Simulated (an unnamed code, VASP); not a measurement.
## Cross-check of Cs2GeF6 (Fm-3m) between VASP and the unnamed code

One calculation is typed for both programs; each brings its own data sets. How far apart do they land? The two relaxations start from unlike cells of this crystal (the structure described is the unnamed code's start), so only their ends are compared.

Method: plane waves, with VASP 6.6.1 beside it; LDA, in the unnamed code.

### 1. Starting point

It takes space group Fm-3m (No. 225, cubic). The conventional cell has a = 8.926 Å, b = 8.926 Å, c = 8.926 Å, α = 90.00°, β = 90.00°, γ = 90.00°. Nearest to Cs lie 12 F at 3.18 Å. Nearest to Ge lie 6 F at 1.81 Å. Nearest to F lie 1 Ge at 1.81 Å and 4 Cs at 3.18 Å. Farther neighbours and most contacts between anions are not listed.

### 2. The unnamed code: relaxation of cell and atoms, LDA

The unnamed code runs on its default PAW (the set named soft_2) files.

The relaxed volume is the usual yardstick between codes: in a stiff, nearly cubic crystal its relative difference is about their pressure difference at one cell divided by the bulk modulus.

The input, input.yaml:

```yaml
crystal:
  lattice:
    - [0.0, 4.4629912, 4.4629912]
    - [4.4629912, 0.0, 4.4629912]
    - [4.4629912, 4.4629912, 0.0]
  atoms:
    - { symbol: Cs, position: [0.75, 0.75, 0.75] }
    - { symbol: Cs, position: [0.25, 0.25, 0.25] }
    - { symbol: Ge, position: [0.0, 0.0, 0.0] }
    - { symbol: F, position: [0.79677642, 0.79677642, 0.20322358] }
    - { symbol: F, position: [0.79677642, 0.20322358, 0.79677642] }
    - { symbol: F, position: [0.20322358, 0.79677642, 0.20322358] }
    - { symbol: F, position: [0.20322358, 0.20322358, 0.79677642] }
    - { symbol: F, position: [0.20322358, 0.79677642, 0.79677642] }
    - { symbol: F, position: [0.79677642, 0.20322358, 0.20322358] }
basis:
  ecutwfc: 420
  xc_grid: 2
hamiltonian:
  xc: lda
kpoints:
  mp_grid: { grid: [5, 5, 5] }
scf:
  occupations: { method: fermi_dirac, width: 0.01 }
  max_iter: 150
output:
  forces: true
  stress: true
relax:
  f_tol: 0.01
  max_steps: 60
  cell: {}
checkpoint:
  write: "../lda.run"
  compress: false
  write_wavefunctions: false
  write_every: 100000
```

The run is started by

```bash
> dft run input.yaml --threads 1 --pin off --max-ram 2355MiB --backend cpu --events-out ev --progress --plain --runs-dir out
```

Numbers of over 12 decimals in the logs are rounded to 6 here.

Output:

```text
Engine: dft, aarch64-unknown-linux-gnu
Pseudopotentials: kind: paw
Pseudopotential: Cs, paw, valence charge 9, recommended cutoff 420 eV (normal), Cs.paw
Pseudopotential: Ge, paw, valence charge 14, recommended cutoff 420 eV (normal), Ge.paw
Pseudopotential: F, paw, valence charge 7, recommended cutoff 420 eV (normal), F.paw
Functional definition: SPW92
  exchange = slater_x
  correlation = pw_c
Crystal: 9 atoms, lattice volume = 177.790 Å³
Basis set: ecut = 420 eV, 3479 PW (Γ), exchange–correlation on 90×90×90 points (8 copies of the dense FFT grid, shifted against one another)
Bands: 46, of which v1, the nominal top of the filled ones, is band 37 counted from 1 (36 counted from 0)
Symmetry: 48 space group operations
Space group: Fm-3m (ITA 225), of the structure as read, at distance tolerance 5.6e-5 Å
k-points: 10 of 125
Non-local potential: Cs, projectors of the file, l = 0: 3, l = 1: 2, l = 2: 2, l = 3: 2
Non-local potential: Ge, projectors of the file, l = 0: 2, l = 1: 2, l = 2: 3, l = 3: 1
Non-local potential: F, projectors of the file, l = 0: 2, l = 1: 2, l = 2: 1
PAW form: soft (Blöchl's): semilocal exchange-correlation on the pseudo side does not see the compensation charge
PAW frozen core: Cs, regenerated for the run's functional, and the local potential with it (the file was generated under x = pbe(κ = 0.804, μ = 0.219515), c = pbe(β = 0.066725))
PAW frozen core: Ge, regenerated for the run's functional, and the local potential with it (the file was generated under x = pbe(κ = 0.804, μ = 0.219515), c = pbe(β = 0.066725))
PAW frozen core: F, regenerated for the run's functional, and the local potential with it (the file was generated under x = pbe(κ = 0.804, μ = 0.219515), c = pbe(β = 0.066725))
PAW one-centre angular grid: Cs, 194 points (default); XC on 64 Gauss nodes
PAW one-centre angular grid: Ge, 590 points (default); XC on 64 Gauss nodes
PAW one-centre angular grid: F, 110 points (default); XC on 64 Gauss nodes
Initial density: superposition of atomic densities (neutral atoms: chi_scale 0, normalization atom), corrected by the library's trained network
Initial wavefunctions: pseudopotential atomic-orbital guess
Functional: x = slater, c = lda
SCF iter   1: F=—  HF=-19996.593548 eV  |F-HF|=—  |Δ(HF+E_count)|=         —  Δρ=1.43e-2  dr2=2.63e-1  ethr=1.77e-3  ⟨swp⟩=7.7  Hψ=1940  notcnv=0  defer=1
preconditioner: auto → Resta (q_TF=auto, 2.357 Å⁻¹)  ε∞=2.8  [insulator: Δε(μ)=5.994 eV  Ē_g=18.078 eV  σ=0.010 eV  W_gap=1.00  n_scr=50 (ndim 8)  ℏωp=24.0 eV  f_vac=0.184  D(μ)=0.00/eV (n_scr^D=0)  ε∞_Penn≈2.8]
SCF iter   2: F=—  HF=-19996.517855 eV  |F-HF|=—  |Δ(HF+E_count)|=   7.57e-2  Δρ=3.94e-3  dr2=7.95e-3  ethr=3.56e-4  ⟨swp⟩=2.4  Hψ=882  notcnv=0  defer=27
SCF iter   3: F=—  HF=-19996.515534 eV  |F-HF|=—  |Δ(HF+E_count)|=   2.32e-3  Δρ=1.49e-3  dr2=2.16e-3  ethr=1.07e-5  ⟨swp⟩=2.1  Hψ=793  notcnv=0  defer=27
SCF iter   4: F=—  HF=-19996.515175 eV  |F-HF|=—  |Δ(HF+E_count)|=   3.59e-4  Δρ=3.84e-4  dr2=1.48e-4  ethr=2.92e-6  ⟨swp⟩=2.0  Hψ=799  notcnv=0  defer=27
SCF iter   5: F=—  HF=-19996.515098 eV  |F-HF|=—  |Δ(HF+E_count)|=   7.63e-5  Δρ=7.61e-5  dr2=1.08e-5  ethr=2.00e-7  ⟨swp⟩=2.0  Hψ=713  notcnv=0  defer=27
SCF iter   6: F=—  HF=-19996.515200 eV  |F-HF|=—  |Δ(HF+E_count)|=   1.02e-4  Δρ=1.42e-5  dr2=2.15e-7  ethr=1.47e-8  ⟨swp⟩=2.8  Hψ=689  notcnv=0  defer=27
SCF iter   7: F=-19996.515201 eV  HF=-19996.515201 eV  |F-HF|=1.29e-8  |Δ(HF+E_count)|=   2.45e-7  Δρ=2.05e-6  dr2=7.75e-9  ethr=1.35e-10  ⟨swp⟩=4.0  Hψ=1468  notcnv=0
SCF 1 converged in 7 iterations: F = -19996.515201 eV  dr2 = 7.75e-9
  greatest PAW one-centre occupation: 1.000 electrons in one spin orbital (limit 2), on the Ge atom at site 2 (counted from 0), in its partial waves of l = 2
relax step   1: F+E_penalty+E_count = -19996.51520052 eV  Δ(F+E_penalty+E_count) = +0.000e0 eV  max|allowed force component| = 2.583e-1 eV/Å  Δτ_max = 0.0000 Å  P = -2.459 GPa  Ω = 177.790 Å³  (7 SCF iters, dr2 threshold 1.00e-7 eV, accepted)
[...]
relax step   6: F+E_penalty+E_count = -19996.61630239 eV  Δ(F+E_penalty+E_count) = -1.092e-2 eV  max|allowed force component| = 9.680e-4 eV/Å  Δτ_max = 0.0075 Å  P = -0.009 GPa  Ω = 163.379 Å³  energy of the carried Pulay correction = +8.321e-3 eV  (6 SCF iters, dr2 threshold 3.56e-7 eV, accepted)
[...]
relax step   7: F+E_penalty+E_count = -19996.60861320 eV  Δ(F+E_penalty+E_count) = +7.689e-3 eV  max|allowed force component| = 6.756e-4 eV/Å  Δτ_max = 0.0000 Å  P = -0.063 GPa  Ω = 163.379 Å³  stress off target by 6.27e-2 GPa  SCF on the basis re-selected at this cell (its energy is not comparable with the rows above)  (7 SCF iters)
[...]
relax step   8: F+E_penalty+E_count = -19996.61021925 eV  Δ(F+E_penalty+E_count) = -1.606e-3 eV  max|allowed force component| = 1.434e-4 eV/Å  Δτ_max = 0.0014 Å  P = -0.002 GPa  Ω = 162.991 Å³  energy of the carried Pulay correction = +1.525e-3 eV  (6 SCF iters, dr2 threshold 9.83e-9 eV, accepted)
[...]
relax step   9: F+E_penalty+E_count = -19996.60828206 eV  Δ(F+E_penalty+E_count) = +1.937e-3 eV  max|allowed force component| = 1.100e-4 eV/Å  Δτ_max = 0.0000 Å  P = -0.008 GPa  Ω = 162.991 Å³  stress off target by 7.82e-3 GPa  SCF on the basis re-selected at this cell (its energy is not comparable with the rows above)  (5 SCF iters)
basis re-selected at this cell: Δ(F+E_penalty+E_count) = +1.937e-3 eV, ΔP = -0.006 GPa vs the last step (what re-selecting the basis moved, of the pressure what is left beyond the Pulay correction that the steps carried, after the strain that the cell walked since its last selection, with what the two solves' SCF thresholds leave and, on support functions, any second-order correction that the steps lacked; it is no m [...]
SCF converged after 5 iterations
Free energy (F): -19996.608282 eV
Harris-Foulkes:  -19996.608282 eV  (|F-HF|=4.37e-11)
Internal energy: -19996.608282 eV  (E = F + TS)
E sigma→0 (E₀):  -19996.608282 eV
Fermi energy:    4.488615 eV
--- Per-component energies (eV) ---
  E_band       = -524.778547
  E_kinetic    = 1633.752668
  E_local      = -8614.035014  (includes V_loc(G=0)·N_el)
  E_nonlocal   = 950.091030
  E_hartree    = 3605.759304
  E_xc         = -889.894579
  E_vxc        = -926.081899  (∫ρ·V_xc dr)
  E_paw        = -12881.045924  (= ΣΔE_a)
  E_vpaw       = -780.035917  (= ΣTr[D̂ρ^β])
  E_aug_tail   = 0.012249  (compensation charges beyond the density's cutoff)
  E_ewald      = -3804.376966
  E_core_change = 3.128949  (= ΣΔE_core)
  E_smearing   = -0.000000  (= −TS)
  E_closure    = 0.000000  (closes the sum)
  Σ components = -19996.608282   (vs F -19996.608282, Δ=0.00e0)
--- Forces (eV/Å), atoms counted from 1 ---
  atom   1  Cs     0.00000000    -0.00000000    -0.00000000
  atom   2  Cs    -0.00000000     0.00000000     0.00000000
  atom   3  Ge     0.00000000     0.00000000    -0.00000000
  atom   4  F     -0.00000000     0.00000000    -0.00011005
  atom   5  F      0.00000000    -0.00011005     0.00000000
  atom   6  F     -0.00000000     0.00011005    -0.00000000
  atom   7  F      0.00000000     0.00000000     0.00011005
  atom   8  F     -0.00011005     0.00000000     0.00000000
  atom   9  F      0.00011005    -0.00000000    -0.00000000
  max |Σ_I F_I| component: 2.49e-18 eV/Å
--- Stress (GPa, compression-positive) ---
       -0.007824      -0.000000      -0.000000
       -0.000000      -0.007824       0.000000
       -0.000000       0.000000      -0.007824
  P = ⅓ Tr σ = -0.0078 GPa (-0.078 kbar)
--- Relaxed structure (6 steps of the walk, 6 accepted, 3 SCFs on fresh bases) ---
  F+E_penalty+E_count = -19996.60828206 eV   max|allowed force component| = 1.100e-4 eV/Å   (the final SCF, on the basis selected at the relaxed cell)
  cell:  # Å, volume = 162.9908 Å³
    - [0, 4.335551, 4.335551]
    - [4.335551, 0, 4.335551]
    - [4.335551, 4.335551, 0]
  atoms:
    - { symbol: Cs, position: [0.75, 0.75, 0.75] }
    - { symbol: Cs, position: [0.25, 0.25, 0.25] }
    - { symbol: Ge, position: [0, 0, 0] }
    - { symbol: F, position: [0.792390, 0.792390, 0.207610] }
    - { symbol: F, position: [0.792390, 0.207610, 0.792390] }
    - { symbol: F, position: [0.207610, 0.792390, 0.207610] }
    - { symbol: F, position: [0.207610, 0.207610, 0.792390] }
    - { symbol: F, position: [0.207610, 0.792390, 0.792390] }
    - { symbol: F, position: [0.792390, 0.207610, 0.207610] }
```

Elapsed: 33 s, on 1 thread of Arm Neoverse V2, shared host; peak memory 0.44 GiB.

In the SCF lines HF is the Harris–Foulkes energy and dr2 the Hartree energy of the density residual, in eV; the loop may stop once dr2 is under the threshold and the program's other checks hold. Hψ counts applications of the Hamiltonian.

(Part 1 of 2 ends here.)

[Lines on the potential files, build, host, timing and source positions are cut from VASP's logs without a mark.]

[Logs are printed without paths, hosts, clocks, repeated set-up lines and the standing remarks that a program may print on its own settings, such as how far it seeks lower states.]

[Hosts, paths, dates, database ids (printed as entryN), source tags and the programs' standing remarks are cut or masked in the printed files.]

[VASP runs that did not converge can be left out without a line of their own.]
